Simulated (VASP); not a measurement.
# Hf6PO16 (a cell with a defect) in VASP: further runs, part 2 of 2

VASP 6.6.1. The steps go on from the part before.

### Step 5. Single point, LDA

INCAR

```
PREC = Accurate
ENCUT = 520
EDIFF = 1E-6
ISMEAR = -1
SIGMA = 0.01
LREAL = F
LASPH = T
NELM = 120
ALGO = Normal
ISIF = 2
LWAVE = F
LCHARG = F
GGA = CA
NELECT = 164.0
NBANDS = 98
GGA_COMPAT = F
```

KPOINTS

```
Automatic mesh
0
Gamma
  1 1 1
  0.25 0.25 0.25
```

POSCAR

```
Hf6PO16
1.0
    0.0000000000      5.0697034780      5.1017273329
    5.2943205230      0.0000000000      5.1017273329
    5.2943205230      5.0697034780      0.0000000000
Hf P O
6 1 16
Direct
    0.2253908745     -0.0052267159     -0.0056188034
    0.7725036113      0.9887882381      0.4669809489
    0.2173209804      0.0661660313      0.4491161108
    0.7192421993      0.5230493156      0.0167667014
    0.2344845598      0.5048961969      0.5058036208
    0.7174435744      0.9889358274      0.9892008613
    0.3164918591      0.4928813125      0.9599008005
   -0.0390923647      0.2352483322      0.1366545192
    0.5359787276      0.9321978427      0.4372831625
    0.2874911588      0.4326221732      0.8026135224
    0.9281614315      0.9137202324      0.1592976981
    0.1853951150      0.4087913689      0.2213046107
    0.5837749205      0.9124062450      0.8124425856
    0.3770965970      0.6636151948      0.1714983791
    0.8816635002      0.1033931686      0.6602997067
    0.1215450035      0.8381083598      0.4612471865
    0.5702757320      0.3661679646      0.9512853537
    0.3838774666      0.0494868037      0.1298024822
    0.8885927075      0.5851786649      0.6787200571
    0.1878111010      0.1883423863      0.6822451826
    0.8099674836      0.6643029924      0.1063974835
    0.2636123336      0.7471736229      0.8499981646
    0.5610350526      0.3060377184      0.4089298183
```

Potentials or basis: VASP PAW LDA potentials, release 64 (Hf_pv, P, O).

Run with:

```sh
$ cat potpaw_LDA.64/Hf_pv/POTCAR potpaw_LDA.64/P/POTCAR potpaw_LDA.64/O/POTCAR > POTCAR
$ mpirun -np 1 vasp_std > vasp.out
```

Wall time 3.5 min (1 thread of Intel Xeon 8481C, shared host); peak memory 0.36 GiB.

Results (log left out):

```yaml
Free_energy: -221.9380 eV
Largest_force: 0.689 eV/Å
```

Forces in eV/Å, atoms in the order of the input:
```
Hf   0.148  0.241 -0.058
Hf   0.069 -0.104 -0.151
Hf  -0.111  0.228  0.138
Hf   0.261  0.169  0.176
Hf   0.136  0.149 -0.200
Hf  -0.123  0.268 -0.138
P   -0.119  0.003 -0.041
O   -0.212 -0.174 -0.264
O    0.363 -0.274  0.307
O    0.104  0.039  0.155
O    0.000 -0.303  0.312
O   -0.493  0.114  0.062
O   -0.006  0.136  0.013
O   -0.024  0.017 -0.019
O   -0.152  0.157 -0.216
O    0.023 -0.058  0.032
O    0.310 -0.214 -0.256
O   -0.089 -0.166 -0.067
O    0.209  0.217  0.272
O   -0.141  0.043  0.139
O   -0.082 -0.684 -0.018
O    0.049  0.204 -0.191
O   -0.119 -0.007  0.015
```

Levels at points of the mesh, in eV from the Fermi level:
```
           k point  band 79  band 80  band 81  band 82  band 83  band 84  band 85  band 86
(0.25, 0.25, 0.25)    -0.79    -0.63    -0.35    -0.26     3.44     3.86     3.94     4.30
```

Caveat: the cell carries a net charge on a neutralising background, which shifts energy and pressure; the cell is charged against a uniform background, so pressure and absolute levels hang on convention; spin-orbit coupling is left out, which moves the levels of the heavy elements.

### Step 6. Single point, PBE, collinear spin

INCAR

```
PREC = Accurate
ENCUT = 520
EDIFF = 1E-6
ISMEAR = -1
SIGMA = 0.01
LREAL = F
LASPH = T
NELM = 200
ALGO = Normal
ISIF = 2
LWAVE = F
LCHARG = F
ISPIN = 2
MAGMOM = 0 0 -0.01 0 0 -0.01 0 0.07 0.68 0.02 0.04 0.24 0.11 0.01 0.01 0 0.01 0.33 0.06 0.17 0.19 0.02 0.1
LORBIT = 11
NUPDOWN = 2.0
LMAXMIX = 4
GGA = PE
NELECT = 162.0
NBANDS = 102
GGA_COMPAT = F
```

KPOINTS

```
Automatic mesh
0
Gamma
  1 1 1
```

POSCAR

```
Hf6PO16
1.0
    0.0000000000      5.0697034780      5.1017273329
    5.2943205230      0.0000000000      5.1017273329
    5.2943205230      5.0697034780      0.0000000000
Hf P O
6 1 16
Direct
    0.2314708936      0.0058895204      0.0458764492
    0.7524273577      0.9903329671      0.5177013191
    0.2094269367      0.0331153679      0.5103825492
    0.6592119477      0.5347968844      0.0179893156
    0.1972425196      0.4882781265      0.4929998476
    0.7679894486      0.9310102033      1.0117158082
    0.3168873815      0.5024375600      0.8456704111
    0.1748396337      0.3406009638     -0.0179360464
    0.5396934170      0.8690813805      0.5196980375
    0.3997338077      0.5212835342      0.6010800265
    0.9001403911      1.0106831614      0.1356887157
    0.1238078346      0.3630344786      0.3602063825
    0.5611132125      0.9020702350      0.8520459364
    0.3310799897      0.6667042939      0.1666468868
    0.8523325145      0.0884445654      0.6778132378
    0.0900471966      0.9088947100      0.3985405013
    0.5228139658      0.4067390108      0.9212421601
    0.4426402971      0.0071029109      0.1996035121
    0.8903570215      0.5948982503      0.6967783940
    0.2110671156      0.1574163596      0.7211845145
    0.7883787165      0.6160654226      0.1400223268
    0.1656329447      0.7422753417      0.8516425818
    0.5905377264      0.2909421699      0.3385892103
```

Potentials or basis: VASP PAW PBE potentials, release 64 (Hf_pv, P, O).

Run with:

```sh
$ cat potpaw_PBE.64/Hf_pv/POTCAR potpaw_PBE.64/P/POTCAR potpaw_PBE.64/O/POTCAR > POTCAR
$ mpirun -np 1 vasp_gam > vasp.out
```

Wall time 5.6 min (1 thread of Intel Xeon 8481C, shared host); peak memory 0.54 GiB.

Results (log left out):

| Item | Value |
| --- | --- |
| Free energy | -206.9387 eV |
| Largest force | 0.471 eV/Å |
| Net moment | 2.00 μB per cell |
| Site moments | Hf +0.00, -0.01, -0.03, -0.02 (each value once); P -0.00; O +0.07, +0.57, +0.02, +0.04, +0.20, +0.09, +0.00, +0.01, +0.28, +0.05, +0.14, +0.17 (each value once) μB |
| Valence electrons inside the program's atomic spheres | Hf 8.55, 8.54, 8.56, 8.61 (each value once); P 2.42; O 5.17, 4.94, 5.18, 5.08, 5.04, 5.13, 5.11, 5.15, 5.19, 5.05, 5.06 (each value once) |

Forces in eV/Å, atoms in the order of the input:
```
Hf   0.068  0.125  0.237
Hf  -0.086  0.001  0.162
Hf  -0.082 -0.040  0.134
Hf   0.046 -0.158 -0.178
Hf  -0.205  0.027  0.201
Hf   0.040 -0.041  0.468
P   -0.092 -0.079  0.189
O   -0.130  0.125 -0.184
O    0.364 -0.020  0.110
O    0.185 -0.063 -0.186
O   -0.212  0.124 -0.076
O    0.040  0.297 -0.088
O   -0.043 -0.075 -0.190
O    0.070  0.000  0.079
O   -0.091  0.135 -0.312
O    0.189 -0.232  0.035
O    0.124 -0.052 -0.018
O   -0.139  0.136 -0.156
O    0.058 -0.001  0.038
O    0.012 -0.184 -0.248
O   -0.019  0.006 -0.026
O   -0.117 -0.083 -0.018
O    0.022  0.051  0.027
```

Caveat: the k points lie up to 1.06 Å⁻¹ apart, too coarse for converged energies, forces and pressures; the cell carries a net charge on a neutralising background, which shifts energy and pressure; the cell is charged against a uniform background, so pressure and absolute levels hang on convention; spin-orbit coupling is left out, which moves the levels of the heavy elements; the total moment is fixed, so each spin has its own Fermi level and the state may be an excited one.

### Step 7. Single point, PBE, collinear spin

INCAR

```
SYSTEM = Hf6PO16
ALGO = Normal ; EDIFF = 1E-6
ENCUT = 520 ; GGA = PE
GGA_COMPAT = .FALSE. ; ISIF = 2
ISMEAR = -1 ; ISPIN = 2
LASPH = .TRUE. ; LCHARG = .FALSE.
LMAXMIX = 4 ; LORBIT = 11
LREAL = .FALSE. ; LWAVE = .FALSE.
MAGMOM = 0 0 0 0 0 0 0 0.03 0.58 0 0.01 0.01 0.08 0 0 0 0 0.22 0.01 0.02 0.02 0.01 0.01 ; NBANDS = 102
NELECT = 163.0 ; NELM = 200
NUPDOWN = 1.0 ; PREC = Accurate
SIGMA = 0.01
```

KPOINTS

```
k-points
0
G
  1 1 1
  0 0 0
```

POSCAR

```
Hf6PO16
1.0
    0.0000000000      5.0697034780      5.1017273329
    5.2943205230      0.0000000000      5.1017273329
    5.2943205230      5.0697034780      0.0000000000
Hf P O
6 1 16
Direct
    0.2305470508      0.0030760013      0.0486281097
    0.7485413534      0.9875747744      0.5201176240
    0.2053859019      0.0387797308      0.5103601274
    0.6592240290      0.5359409419      0.0237779215
    0.1886825310      0.4825095725      0.5018120302
    0.7633400381      0.9275772271      1.0168083954
    0.3198876452      0.4997577395      0.8431067901
    0.1783869392      0.3376058083     -0.0190210855
    0.5344671478      0.8673048268      0.5213861130
    0.4017537740      0.5146387173      0.6002374090
    0.9065850662      0.9875897639      0.1453516346
    0.1250498233      0.3644445012      0.3604028718
    0.5586798943      0.8998107699      0.8545424723
    0.3333020135      0.6636249478      0.1770922140
    0.8486096955      0.0868968555      0.6831560068
    0.0849701180      0.9166959852      0.3999220872
    0.5242964260      0.4082131395      0.9197381838
    0.4394464847      0.0068875201      0.2001603855
    0.8869757779      0.5986221405      0.6994779724
    0.2044100708      0.1577843302      0.7287990090
    0.7902869430      0.6147070085      0.1427302942
    0.1692014140      0.7390670866      0.8484885220
    0.6041700889      0.2840412089      0.3309949053
```

Potentials or basis: VASP PAW PBE potentials, release 64 (Hf_pv, P, O).

Run with:

```sh
$ cat potpaw_PBE.64/Hf_pv/POTCAR potpaw_PBE.64/P/POTCAR potpaw_PBE.64/O/POTCAR > POTCAR
$ mpirun -np 1 vasp_gam > vasp.out
```

OUTCAR:

```text
SYSTEM = Hf6PO16
   EDIFF = 1E-6
   ENCUT = 520
   GGA = PE
   ISIF = 2
   ISMEAR = -1
   ISPIN = 2
   LASPH = .TRUE.
   LORBIT = 11
   LREAL = .FALSE.
   NELECT = 163.0
   NELM = 200
   NUPDOWN = 1.0
   PREC = Accurate

 ion  position               nearest neighbor table
   1  0.231  0.003  0.049-  14 2.02  13 2.06  20 2.07   8 2.11  16 2.11  11 2.12  18 2.28   4 3.32
                             7 3.41   3 3.44   6 3.50   2 3.50   5 3.56   5 3.74   6 3.79   2 3.86
   2  0.749  0.988  0.520-  23 1.95  16 2.02  13 2.06   9 2.11  15 2.18  19 2.34  11 2.41   3 3.45
                             4 3.48   6 3.48   1 3.50   5 3.52   3 3.77   4 3.79   1 3.86
   3  0.205  0.039  0.510-  12 1.95   9 2.08  16 2.10  18 2.12  15 2.17  20 2.18  22 2.31   5 3.17
                             7 3.32   1 3.44   2 3.45   6 3.53   2 3.77
   4  0.659  0.536  0.024-  21 1.96  14 2.00  23 2.04  19 2.09  13 2.18  17 2.18   6 3.28   1 3.32
                             2 3.48   5 3.49   2 3.79
   5  0.189  0.483  0.502-  12 1.96  19 1.98  14 2.04  20 2.07  10 2.13  23 2.57  16 2.65   7 3.15
                             3 3.17   4 3.49   2 3.52   1 3.56   1 3.74
   6  0.763  0.928  0.017-  21 1.93  11 1.99  15 2.00  18 2.00  13 2.42  22 2.50   4 3.28   2 3.48
                             1 3.50   3 3.53   1 3.79
   7  0.320  0.500  0.843-  10 1.54  17 1.54   8 1.55  22 1.56   5 3.15   3 3.32   1 3.41
   8  0.178  0.338  0.981-   7 1.55   1 2.11
   9  0.534  0.867  0.521-   3 2.08   2 2.11
  10  0.402  0.515  0.600-   7 1.54   5 2.13
  11  0.907  0.988  0.145-   6 1.99   1 2.12   2 2.41
  12  0.125  0.364  0.360-   3 1.95   5 1.96
  13  0.559  0.900  0.855-   2 2.06   1 2.06   4 2.18   6 2.42
  14  0.333  0.664  0.177-   4 2.00   1 2.02   5 2.04
  15  0.849  0.087  0.683-   6 2.00   3 2.17   2 2.18
  16  0.085  0.917  0.400-   2 2.02   3 2.10   1 2.11   5 2.65
  17  0.524  0.408  0.920-   7 1.54   4 2.18
  18  0.439  0.007  0.200-   6 2.00   3 2.12   1 2.28
  19  0.887  0.599  0.699-   5 1.98   4 2.09   2 2.34
  20  0.204  0.158  0.729-   5 2.07   1 2.07   3 2.18
  21  0.790  0.615  0.143-   6 1.93   4 1.96
  22  0.169  0.739  0.848-   7 1.56   3 2.31   6 2.50
  23  0.604  0.284  0.331-   2 1.95   4 2.04   5 2.57

  LATTYP: Found a face centered orthorhombic cell.
 ALAT       =    10.1394069560
 B/A-ratio  =     1.0063167116
 C/A-ratio  =     1.0443057559
[... 325 lines left out ...]
      3     -27.1689      1.00000
      4     -27.0924      1.00000
      5     -27.0375      1.00000
      6     -27.0024      1.00000
[... 85 lines left out ...]
     92       8.3850      0.00000
     93       8.4523      0.00000
 [bands above 93 left out]

------------------------ aborting loop because EDIFF is reached ----------------------------------------

  FORCE on cell =-STRESS in cart. coord.  units (eV):
  Direction    XX          YY          ZZ          XY          YZ          ZX
  --------------------------------------------------------------------------------------
  -------------------------------------------------------------------------------------
  Total       32.4365547     28.0335319     25.0671579     -2.1521977     -0.3164469     -1.7871350
  in kB      189.7602629    164.0017081    146.6478332    -12.5907823     -1.8512770    -10.4550935
  external PRESSURE =     166.8032681 kB  Pullay stress =       0.0000000 kB

 VOLUME and BASIS-vectors are now :
 -----------------------------------------------------------------------------
  energy-cutoff  :      520.00
  volume of cell :      273.87
      direct lattice vectors                 reciprocal lattice vectors
     0.000000000  5.069703478  5.101727333    -0.094440825  0.098625098  0.098006022
     5.294320523  0.000000000  5.101727333     0.094440825 -0.098625098  0.098006022
     5.294320523  5.069703478  0.000000000     0.094440825  0.098625098 -0.098006022

 POSITION                                       TOTAL-FORCE (eV/Angst)
 -----------------------------------------------------------------------------------
      0.27374      1.41534      1.19188         0.234844      0.092319      0.321466
      7.98221      6.43172      8.85719        -0.172275     -0.053671      0.096018
      2.90732      3.62862      1.24567        -0.186485      0.038827      0.230469
      2.96333      3.46262      6.09741         0.131536      0.035366     -0.133206
      5.21131      3.50060      3.42424        -0.220747     -0.009004      0.104788
      4.99988      3.95512      8.62660         0.115440      0.216565      0.266508
[... 15 lines left out ...]
      8.40503      5.15939      4.63374        -0.161726     -0.089071     -0.007093
      3.25620      4.74101      4.53141        -0.028336      0.051242      0.037331
 -----------------------------------------------------------------------------------
    total drift:                               -0.000052      0.000049     -0.000457

  FREE ENERGIE OF THE ION-ELECTRON SYSTEM (eV)
  ---------------------------------------------------
  free  energy   TOTEN  =      -204.5995084399 eV

  energy  without entropy=     -204.5995084399  energy(sigma->0) =     -204.59950844

 total charge

# of ion       s       p       d       tot
------------------------------------------
    1        0.332   6.703   1.589   8.624
    2        0.337   6.663   1.619   8.619
    3        0.326   6.665   1.616   8.607
    4        0.334   6.682   1.639   8.655
    5        0.342   6.676   1.649   8.667
    6        0.352   6.646   1.718   8.716
[... 15 lines left out ...]
   22        1.561   3.616   0.000   5.177
   23        1.566   3.552   0.000   5.118
--------------------------------------------------
tot         28.027  98.536   9.830 136.394

 magnetization (x)

# of ion       s       p       d       tot
------------------------------------------
    1        0.000   0.001   0.005   0.006
    2       -0.001  -0.002  -0.006  -0.010
    3       -0.001  -0.004  -0.014  -0.019
    4        0.000  -0.000  -0.001  -0.001
    5       -0.000  -0.000   0.001   0.001
    6       -0.001  -0.002  -0.006  -0.009
[... 15 lines left out ...]
   22        0.000   0.010   0.000   0.010
   23        0.000   0.008   0.000   0.008
--------------------------------------------------
tot          0.011   0.856  -0.022   0.846
```

Run time: 3 min. Hardware: 1 thread of Intel Xeon (Emerald Rapids), shared host; peak memory 0.53 GiB.

Results:

```yaml
Free_energy: -204.5995 eV
Largest_force: 0.409 eV/Å
Net_moment: 1.00 μB per cell
Site_moments: Hf +0.01, -0.01, -0.02, -0.00, +0.00 (each value once); P -0.00; O +0.04, +0.49, +0.00, +0.01, +0.07, +0.19, +0.02 (each value once) μB
Valence_electrons_inside_the_program's_atomic_spheres: Hf 8.62, 8.61, 8.65, 8.67, 8.72 (each value once); P 2.43; O 5.19, 4.97, 5.10, 5.14, 5.11, 5.16, 5.08, 5.12, 5.18 (each value once)
```

Forces on the atoms (eV/Å):
```
Hf   0.235  0.092  0.321
Hf  -0.172 -0.054  0.096
Hf  -0.186  0.039  0.230
Hf   0.132  0.035 -0.133
Hf  -0.221 -0.009  0.105
Hf   0.115  0.217  0.267
P    0.035 -0.008  0.154
O   -0.178  0.073 -0.157
O    0.264 -0.008  0.133
O    0.159 -0.089 -0.164
O   -0.225  0.115 -0.102
O    0.116  0.210 -0.080
O   -0.004 -0.048 -0.130
O    0.096 -0.037  0.042
O   -0.124  0.056 -0.266
O    0.170 -0.276 -0.009
O    0.043 -0.057  0.018
O   -0.047  0.058 -0.193
O    0.062 -0.034  0.065
O   -0.021 -0.040 -0.216
O   -0.057 -0.198 -0.012
O   -0.162 -0.089 -0.007
O   -0.028  0.051  0.037
```

Caveat: the k points lie up to 1.06 Å⁻¹ apart, too coarse for converged energies, forces and pressures; the cell carries a net charge on a neutralising background, which shifts energy and pressure; the cell is charged against a uniform background, so pressure and absolute levels hang on convention; spin-orbit coupling is left out, which moves the levels of the heavy elements; the total moment is fixed, so each spin has its own Fermi level and the state may be an excited one.
